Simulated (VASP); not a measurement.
# CoSi6Ni2 in VASP: notebook

The runs below take CoSi6Ni2 through work function, with PBE, revPBE+U.

Program: VASP 6.6.1. These are calculated values, not measurements. Logs are shortened: lines on timing, memory, paths and dates and some standing lists are left out, and cuts for length are marked.

### 1 Starting point

The cell holds a slab with vacuum, 9 atoms: a = 3.770 Å, b = 3.770 Å, c = 22.771 Å, α = 90.00°, β = 90.00°, γ = 120.00°.

### 2 Work function, PBE, collinear spin, ferromagnetic start (the (0 0 1) slab of CoSi4Ni, cut from the database cell, not relaxed)

Contents of INCAR:

```
SYSTEM = CoSi6Ni2
  PREC = Accurate
  ENCUT = 520
  EDIFF = 1E-6
  ISMEAR = 0
  SIGMA = 0.05
  LREAL = .FALSE.
  LASPH = .TRUE.
  NELM = 120
  ALGO = Normal
  ISIF = 2
  LWAVE = .FALSE.
  LCHARG = .TRUE.
  ISPIN = 2
  MAGMOM = 0 0 0 0 0 0 1 1 2
  LORBIT = 11
  LMAXMIX = 4
  LDIPOL = .TRUE.
  IDIPOL = 3
  DIPOL = 0.5 0.5 0.500
  GGA = PE
  LELF = .TRUE.
  LVHAR = .TRUE.
  LVACPOTAV = .TRUE.
```

Contents of KPOINTS:

```
regular mesh
0
G
  8 8 1
  0 0 0
```

Contents of POSCAR:

```
CoSi6Ni2
1.0
    3.7704174394      0.0000000000      0.0000000000
   -1.8852087197      3.2652772854      0.0000000000
    0.0000000000      0.0000000000     22.7708028202
Si Ni Co
6 2 1
Direct
    0.0000000000      0.0000000000      0.3293691513
    0.6666666667      0.3333333333      0.4000500552
    0.3333333333      0.6666666667      0.4677947082
    0.0000000000      0.0000000000      0.5322052918
    0.6666666667      0.3333333333      0.5999499448
    0.3333333333      0.6666666667      0.6706308487
    0.3333333333      0.6666666667      0.3647096032
    0.0000000000      0.0000000000      0.6352903968
    0.6666666667      0.3333333333      0.5000000000
```

Potentials or basis: VASP PAW PBE potentials, release 64 (Si, Ni, Co).

Started as:

```console
> cat potpaw_PBE.64/Si/POTCAR potpaw_PBE.64/Ni/POTCAR potpaw_PBE.64/Co/POTCAR > POTCAR
> mpirun -np 1 vasp_std > vasp.out
```

OUTCAR:

```text
SYSTEM = CoSi6Ni2
   PREC = Accurate
   ENCUT = 520
   EDIFF = 1E-6
   ISMEAR = 0
   LREAL = .FALSE.
   LASPH = .TRUE.
   NELM = 120
   ISIF = 2
   ISPIN = 2
   LORBIT = 11
   GGA = PE

 ion  position               nearest neighbor table
   1  0.000  0.000  0.329-   7 2.32   7 2.32   7 2.32   2 2.71   2 2.71   2 2.71
   2  0.667  0.333  0.400-   9 2.28   7 2.32   7 2.32   7 2.32   3 2.67   3 2.67   3 2.67   1 2.71
                             1 2.71   1 2.71
   3  0.333  0.667  0.468-   9 2.30   9 2.30   9 2.30   7 2.35   4 2.62   4 2.62   4 2.62   2 2.67
                             2 2.67   2 2.67
   4  0.000  0.000  0.532-   9 2.30   9 2.30   9 2.30   8 2.35   3 2.62   3 2.62   3 2.62   5 2.67
                             5 2.67   5 2.67
   5  0.667  0.333  0.600-   9 2.28   8 2.32   8 2.32   8 2.32   4 2.67   4 2.67   4 2.67   6 2.71
                             6 2.71   6 2.71
   6  0.333  0.667  0.671-   8 2.32   8 2.32   8 2.32   5 2.71   5 2.71   5 2.71
   7  0.333  0.667  0.365-   1 2.32   1 2.32   1 2.32   2 2.32   2 2.32   2 2.32   3 2.35
   8  0.000  0.000  0.635-   6 2.32   6 2.32   6 2.32   5 2.32   5 2.32   5 2.32   4 2.35
   9  0.667  0.333  0.500-   2 2.28   5 2.28   4 2.30   3 2.30   3 2.30   4 2.30   4 2.30   3 2.30

  LATTYP: Found a hexagonal cell.
 ALAT       =     3.7704174394
 C/A-ratio  =     6.0393320332

  Lattice vectors:

 A1 = (   3.7704174394,   0.0000000000,   0.0000000000)
 A2 = (  -1.8852087197,   3.2652772854,   0.0000000000)
 A3 = (   0.0000000000,   0.0000000000,  22.7708028202)

Analysis of symmetry for initial positions (statically):
=====================================================================
 Subroutine PRICEL returns:
 Original cell was already a primitive cell.

 Routine SETGRP: Setting up the symmetry group for a
 hexagonal supercell.

 Subroutine GETGRP returns: Found 12 space group operations
 (whereof  6 operations were pure point group operations)
 out of a pool of 24 trial point group operations.

The static configuration has the point symmetry C_3v.
 The point group associated with its full space group is D_3d.

Analysis of symmetry for dynamics (positions and initial velocities):
=====================================================================
 Subroutine PRICEL returns:
 Original cell was already a primitive cell.

 Routine SETGRP: Setting up the symmetry group for a
 hexagonal supercell.

 Subroutine GETGRP returns: Found 12 space group operations
 (whereof  6 operations were pure point group operations)
 out of a pool of 24 trial point group operations.

The dynamic configuration has the point symmetry C_3v.
 The point group associated with its full space group is D_3d.

Analysis of structural, dynamic, and magnetic symmetry:
=====================================================================
 Subroutine PRICEL returns:
 Original cell was already a primitive cell.

 Routine SETGRP: Setting up the symmetry group for a
 hexagonal supercell.

 Subroutine GETGRP returns: Found 12 space group operations
 (whereof  6 operations were pure point group operations)
 out of a pool of 24 trial point group operations.

The overall configuration has the point symmetry C_3v.
 The point group associated with its full space group is D_3d.

 Subroutine INISYM returns: Found 12 space group operations
 (whereof  6 operations are pure point group operations),
 and found     1 'primitive' translations

----------------------------------------------------------------------------------------

                                     Primitive cell

  volume of cell :     280.3418

  direct lattice vectors                    reciprocal lattice vectors
     3.770417439  0.000000000  0.000000000     0.265222622  0.153126352  0.000000000
    -1.885208720  3.265277285  0.000000000     0.000000000  0.306252705  0.000000000
     0.000000000  0.000000000 22.770802820     0.000000000  0.000000000  0.043915887

  length of vectors
     3.770417439  3.770417439 22.770802820     0.306252705  0.306252705  0.043915887

  position of ions in fractional coordinates (direct lattice)
     0.000000000  0.000000000  0.329369151
     0.666666667  0.333333333  0.400050055
     0.333333333  0.666666667  0.467794708
     0.000000000  0.000000000  0.532205292
     0.666666667  0.333333333  0.599949945
     0.333333333  0.666666667  0.670630849
     0.333333333  0.666666667  0.364709603
     0.000000000  0.000000000  0.635290397
     0.666666667  0.333333333  0.500000000

  ion indices of the primitive-cell ions
   primitive index   ion index
                 1           1
                 2           2
                 3           3
                 4           4
                 5           5
                 6           6
                 7           7
                 8           8
                 9           9

----------------------------------------------------------------------------------------
[... 27 lines left out ...]
  0.000000  0.000000  0.000000      1.000000
  0.125000  0.000000  0.000000      6.000000
  0.250000  0.000000  0.000000      6.000000
  0.375000  0.000000  0.000000      6.000000
  0.500000  0.000000  0.000000      3.000000
  0.125000  0.125000  0.000000      6.000000
  0.250000  0.125000  0.000000     12.000000
  0.375000  0.125000  0.000000     12.000000
  0.250000  0.250000  0.000000      6.000000
  0.375000  0.250000  0.000000      6.000000
   k-points           NKPTS =     10   k-points in BZ     NKDIM =     10   number of bands    NBANDS=     33
   number of dos      NEDOS =    301   number of ions     NIONS =      9
   total plane-waves  NPLWV = 141120
   dimension x,y,z NGX =    28 NGY =   28 NGZ =  180
   dimension x,y,z NGXF=    56 NGYF=   56 NGZF=  360
   ions per type =               6   2   1
   NGX,Y,Z   is equivalent  to a cutoff of  12.35, 12.35, 13.14 a.u.
   NGXF,Y,Z  is equivalent  to a cutoff of  24.69, 24.69, 26.28 a.u.
 SYSTEM =  CoSi6Ni2
   PREC   = accura    normal or accurate (medium, high low for compatibility)
   ISTART =      0    job   : 0-new  1-cont  2-samecut
   ICHARG =      2    charge: 1-file 2-atom 10-const
   ISPIN  =      2    spin polarized calculation?
   LNONCOLLINEAR =      F non collinear calculations
   LSORBIT =      F    spin-orbit coupling
   LASPH  =      T    aspherical Exc in radial PAW
   ENCUT  =  520.0 eV  38.22 Ry    6.18 a.u.   7.01  7.01 42.34*2*pi/ulx,y,z
   NELM   =    120;   NELMIN=  2; NELMDL= -5     # of ELM steps
   EDIFF  = 0.1E-05   stopping-criterion for ELM
   LREAL  =      F    real-space projection
   EDIFFG = 0.1E-04   stopping-criterion for IOM
   NSW    =      0    number of steps for IOM
   IBRION =     -1    ionic relax: 0-MD 1-quasi-New 2-CG
   NFREE  =      0    steps in history (QN), initial steepest desc. (CG)
   ISIF   =      2    stress and relaxation
   ISYM   =      2    0-nonsym 1-usesym 2-fastsym
   POTIM  = 0.5000    time-step for ionic-motion
   TEBEG  =    0.0;   TEEND  =   0.0 temperature during run
   PSTRESS=    0.0 pullay stress
   NELECT =      53.0000    total number of electrons
   NUPDOWN=      -1.0000    fix difference up-down
   EMIN   =  10.00;   EMAX   =-10.00  energy-range for DOS
   EFERMI =   0.00;   METHOD = LEGACY
   ISMEAR =     0;   SIGMA  =   0.05  broadening in eV -4-tet -1-fermi 0-gaus
   EFERMI_NEDOS =   21; number of points for ismear=-14 and -15
   IALGO  =     38    algorithm
   IMIX   =      4    mixing-type and parameters
     AMIX     =   0.40;   BMIX     =  1.00
     AMIX_MAG =   1.60;   BMIX_MAG =  1.00
  volume/ion in A,a.u.               =      31.15       210.20
  Fermi-wavevector in a.u.,A,eV,Ry     =   0.939588  1.775564 12.011574  0.882826
  Thomas-Fermi vector in A             =   2.066915
   LORBIT       =     11    0 simple, 1 ext, 2 COOP (PROOUT), +10 PAW based schemes
   GGA     = PE    functional components
   LHFCALC =     F    Hartree Fock is set to
   AEXX    =    0.0000 exact exchange contribution
   IVDW    =     0    specifies the selected vdW correction
   LEPSILON=     F    determine dielectric tensor
   LRPA    =     F    only Hartree local field effects (RPA)
 spin polarized calculation
 Gauss-broadening in eV      SIGMA  =   0.05
  energy-cutoff  :      520.00
  volume of cell :      280.34
 maximum number of plane-waves:      7585
 NGX is ok and might be reduce to    28
   NGX = 13   NGY = 13   NGZ = 85

 dipolmoment           0.000000      0.000000      0.000000 electrons x Angstroem

 number of electron      52.9999997 magnetization       0.0000615

 number of electron      52.9999997 magnetization      -0.0000009

 dipolmoment           0.000000      0.000000     -0.000005 electrons x Angstroem

 Free energy of the ion-electron system (eV)
  ---------------------------------------------------
  ext. energy  EPLUGINS =         0.00000000
  ---------------------------------------------------
  free energy    TOTEN  =       -52.52149331 eV

  energy without entropy =      -52.51614063  energy(sigma->0) =      -52.51881697

 E-fermi :   1.5157     XC(G=0):  -5.6496

 val. band max:        1.5069644644   @ k =   0.3750   0.2500   0.0000
 cond. band min:       1.6776826705   @ k =   0.3750   0.2500   0.0000
 fundamental gap:      0.1707182061
 Fermi energy:         1.5156981375

 spin component 1

 k-point     1 :       0.0000    0.0000    0.0000
  band No.  band energies     occupation
      1     -11.6492      1.00000
      2     -10.4687      1.00000
      3      -9.0445      1.00000
      4      -6.6573      1.00000
      5      -4.6145      1.00000
      6      -2.8916      1.00000
[... 349 lines left out ...]
     32       4.4429      0.00000
     33       5.2141      0.00000
 Fermi energy:         1.5156981375

 spin component 2

 k-point     1 :       0.0000    0.0000    0.0000
  band No.  band energies     occupation
      1     -11.6492      1.00000
      2     -10.4687      1.00000
      3      -9.0445      1.00000
      4      -6.6573      1.00000
      5      -4.6145      1.00000
      6      -2.8915      1.00000
[... 349 lines left out ...]
     32       4.4429      0.00000
     33       5.2141      0.00000

------------------------ aborting loop because EDIFF is reached ----------------------------------------

  FORCE on cell =-STRESS in cart. coord.  units (eV):
  Direction    XX          YY          ZZ          XY          YZ          ZX
  --------------------------------------------------------------------------------------
  -------------------------------------------------------------------------------------
  Total        1.2005707      1.2005707      0.6580994      0.0000000      0.0000000      0.0000000
  in kB        6.8613645      6.8613645      3.7610941      0.0000000      0.0000000      0.0000000
  external PRESSURE =       5.8279410 kB  Pullay stress =       0.0000000 kB

 VOLUME and BASIS-vectors are now :
 -----------------------------------------------------------------------------
  energy-cutoff  :      520.00
  volume of cell :      280.34
      direct lattice vectors                 reciprocal lattice vectors
     3.770417439  0.000000000  0.000000000     0.265222622  0.153126352  0.000000000
    -1.885208720  3.265277285  0.000000000     0.000000000  0.306252705  0.000000000
     0.000000000  0.000000000 22.770802820     0.000000000  0.000000000  0.043915887

 POSITION                                       TOTAL-FORCE (eV/Angst)
 -----------------------------------------------------------------------------------
      0.00000      0.00000      7.50000        -0.000000      0.000000      0.765325
      1.88521      1.08843      9.10946         0.000000     -0.000000     -0.462734
     -0.00000      2.17685     10.65206         0.000000     -0.000000     -0.284214
      0.00000      0.00000     12.11874         0.000000      0.000000      0.284214
      1.88521      1.08843     13.66134        -0.000000      0.000000      0.462734
     -0.00000      2.17685     15.27080         0.000000     -0.000000     -0.765325
     -0.00000      2.17685      8.30473        -0.000000      0.000000     -0.665085
      0.00000      0.00000     14.46607         0.000000      0.000000      0.665085
      1.88521      1.08843     11.38540        -0.000000      0.000000      0.000000
 -----------------------------------------------------------------------------------
    total drift:                               -0.000000     -0.000000     -0.000418

  FREE ENERGIE OF THE ION-ELECTRON SYSTEM (eV)
  ---------------------------------------------------
  free  energy   TOTEN  =       -52.5214933133 eV

  energy  without entropy=      -52.5161406308  energy(sigma->0) =      -52.51881697

 vacuum level on the upper side and lower side of the slab         6.115         6.115

 total charge

# of ion       s       p       d       tot
------------------------------------------
    1        0.825   0.755   0.000   1.580
    2        0.724   0.877   0.000   1.601
    3        0.721   0.873   0.000   1.594
    4        0.721   0.873   0.000   1.594
    5        0.724   0.877   0.000   1.601
    6        0.825   0.755   0.000   1.580
    7        0.568   0.708   8.436   9.712
    8        0.568   0.708   8.436   9.712
    9        0.548   0.798   7.607   8.953
--------------------------------------------------
tot          6.223   7.225  24.478  37.926

 magnetization (x)

# of ion       s       p       d       tot
------------------------------------------
    1        0.000   0.000   0.000   0.000
    2       -0.000  -0.000   0.000  -0.000
    3        0.000   0.000   0.000   0.000
    4        0.000   0.000   0.000   0.000
    5       -0.000  -0.000   0.000  -0.000
    6        0.000   0.000   0.000   0.000
    7        0.000  -0.000   0.000   0.000
    8        0.000  -0.000   0.000   0.000
    9        0.000   0.000   0.000   0.000
--------------------------------------------------
tot          0.000   0.000   0.000   0.000
```

Wall time 4 min (1 thread of Intel Xeon 6975P-C (Granite Rapids), shared host); peak memory 0.55 GiB.

Results:

```
Free energy                                           : -52.5215 eV
Largest force                                         : 0.765 eV/Å
Band gap on the k mesh                                : none (metal or under the smearing width)
Net moment                                            : 0.00 μB per cell
Valence electrons inside the program's atomic spheres : Si 1.58, 1.60, 1.59; Ni 9.71; Co 8.95
Work function of the upper face                       : 4.60 eV
Work function of the lower face                       : 4.60 eV
```

Forces in eV/Å, atoms in the order of the input:
```
Si   0.000  0.000  0.765
Si   0.000  0.000 -0.463
Si   0.000  0.000 -0.284
Si   0.000  0.000  0.284
Si   0.000  0.000  0.463
Si   0.000  0.000 -0.765
Ni   0.000  0.000 -0.665
Ni   0.000  0.000  0.665
Co   0.000  0.000  0.000
```

Caveat: the starting moments collapsed, and a magnetic state may lie lower.

### 3 Work function, revPBE+U, collinear spin, ferromagnetic start

Contents of INCAR:

```
ALGO = Normal
DIPOL = 0.5 0.5 0.500
EDIFF = 1E-6
ENCUT = 520
GGA = RE
IDIPOL = 3
ISIF = 2
ISMEAR = 0
ISPIN = 2
LASPH = True
LCHARG = True
LDAU = True
LDAUJ = 0 0 0
LDAUL = -1 2 2
LDAUPRINT = 1
LDAUTYPE = 2
LDAUU = 0 6.2 3
LDIPOL = True
LELF = True
LMAXMIX = 4
LORBIT = 11
LREAL = False
LVACPOTAV = True
LVHAR = True
LWAVE = False
MAGMOM = 0 0 0 0 0 0 1 1 2
NELM = 100
PREC = High
SIGMA = 0.05
```

Contents of KPOINTS:

```
k-points
0
Gamma
  8 8 1
```

POSCAR is that of step 2.

Potentials or basis: VASP PAW PBE potentials, release 64 (Si, Ni, Co).

Started as:

```console
> cat potpaw_PBE.64/Si/POTCAR potpaw_PBE.64/Ni/POTCAR potpaw_PBE.64/Co/POTCAR > POTCAR
> mpirun -np 1 vasp_std > vasp.out
```

OUTCAR:

```text
EDIFF = 1E-6
   ENCUT = 520
   GGA = RE
   ISIF = 2
   ISMEAR = 0
   ISPIN = 2
   LASPH = True
   LORBIT = 11
   LREAL = False
   NELM = 100
   PREC = High

 ion  position               nearest neighbor table
   1  0.000  0.000  0.329-   7 2.32   7 2.32   7 2.32   2 2.71   2 2.71   2 2.71
   2  0.667  0.333  0.400-   9 2.28   7 2.32   7 2.32   7 2.32   3 2.67   3 2.67   3 2.67   1 2.71
                             1 2.71   1 2.71
   3  0.333  0.667  0.468-   9 2.30   9 2.30   9 2.30   7 2.35   4 2.62   4 2.62   4 2.62   2 2.67
                             2 2.67   2 2.67
   4  0.000  0.000  0.532-   9 2.30   9 2.30   9 2.30   8 2.35   3 2.62   3 2.62   3 2.62   5 2.67
                             5 2.67   5 2.67
[... 1075 lines left out ...]
     -0.00000      2.17685      8.30473         0.000000     -0.000000     -0.282681
      0.00000      0.00000     14.46607        -0.000000      0.000000      0.282681
      1.88521      1.08843     11.38540         0.000000      0.000000      0.000000
 -----------------------------------------------------------------------------------
    total drift:                                0.000012     -0.000006      0.000714

  FREE ENERGIE OF THE ION-ELECTRON SYSTEM (eV)
  ---------------------------------------------------
  free  energy   TOTEN  =       -40.0029583474 eV

  energy  without entropy=      -39.9982322585  energy(sigma->0) =      -40.00059530

 vacuum level on the upper side and lower side of the slab         6.057         6.057

 total charge

# of ion       s       p       d       tot
------------------------------------------
    1        0.834   0.736   0.000   1.570
    2        0.723   0.867   0.000   1.590
    3        0.721   0.865   0.000   1.586
    4        0.721   0.865   0.000   1.586
    5        0.723   0.867   0.000   1.590
    6        0.834   0.736   0.000   1.570
    7        0.535   0.652   8.782   9.969
    8        0.535   0.652   8.782   9.969
    9        0.537   0.779   7.744   9.059
--------------------------------------------------
tot          6.163   7.020  25.307  38.490

 magnetization (x)

# of ion       s       p       d       tot
------------------------------------------
    1        0.000  -0.000   0.000  -0.000
    2        0.000   0.000   0.000   0.000
    3       -0.000  -0.000   0.000  -0.000
    4       -0.000  -0.000   0.000  -0.000
    5        0.000   0.000   0.000   0.000
    6        0.000  -0.000   0.000  -0.000
    7       -0.000  -0.000  -0.000  -0.000
    8       -0.000  -0.000  -0.000  -0.000
    9        0.000   0.000   0.000   0.000
--------------------------------------------------
tot         -0.000  -0.000   0.000   0.000
```

Wall time 3.7 min (1 thread of Intel Xeon 6975P-C (Granite Rapids), shared host); peak memory 0.35 GiB.

Results:

| Item | Value |
| --- | --- |
| Free energy | -40.0030 eV |
| Largest force | 0.862 eV/Å |
| Band gap on the k mesh | none (metal or under the smearing width) |
| Net moment | 0.00 μB per cell |
| Valence electrons inside the program's atomic spheres | Si 1.57, 1.59; Ni 9.97; Co 9.06 |
| Work function of the upper face | 4.59 eV |
| Work function of the lower face | 4.59 eV |

Forces in eV/Å, atoms in the order of the input:
```
Si   0.000  0.000  0.862
Si   0.000  0.000 -0.695
Si   0.000  0.000 -0.383
Si   0.000  0.000  0.383
Si   0.000  0.000  0.695
Si   0.000  0.000 -0.862
Ni   0.000  0.000 -0.283
Ni   0.000  0.000  0.283
Co   0.000  0.000  0.000
```

Eigenvalues of the final occupation matrices:
| site | spin | trace | eigenvalues |
| --- | --- | --- | --- |
| site 7 d | 1 | 4.41 | 0.86 0.86 0.87 0.91 0.91 |
| site 7 d | 2 | 4.41 | 0.86 0.86 0.87 0.91 0.91 |
| site 8 d | 1 | 4.41 | 0.86 0.86 0.87 0.91 0.91 |
| site 8 d | 2 | 4.41 | 0.86 0.86 0.87 0.91 0.91 |
| site 9 d | 1 | 3.89 | 0.75 0.75 0.75 0.83 0.83 |
| site 9 d | 2 | 3.89 | 0.75 0.75 0.75 0.83 0.83 |

Caveat: the starting moments collapsed, and a magnetic state may lie lower; the PAW data sets were made with another functional, which shifts forces and pressure a little; the U is typed as a test and isn't derived for this compound.
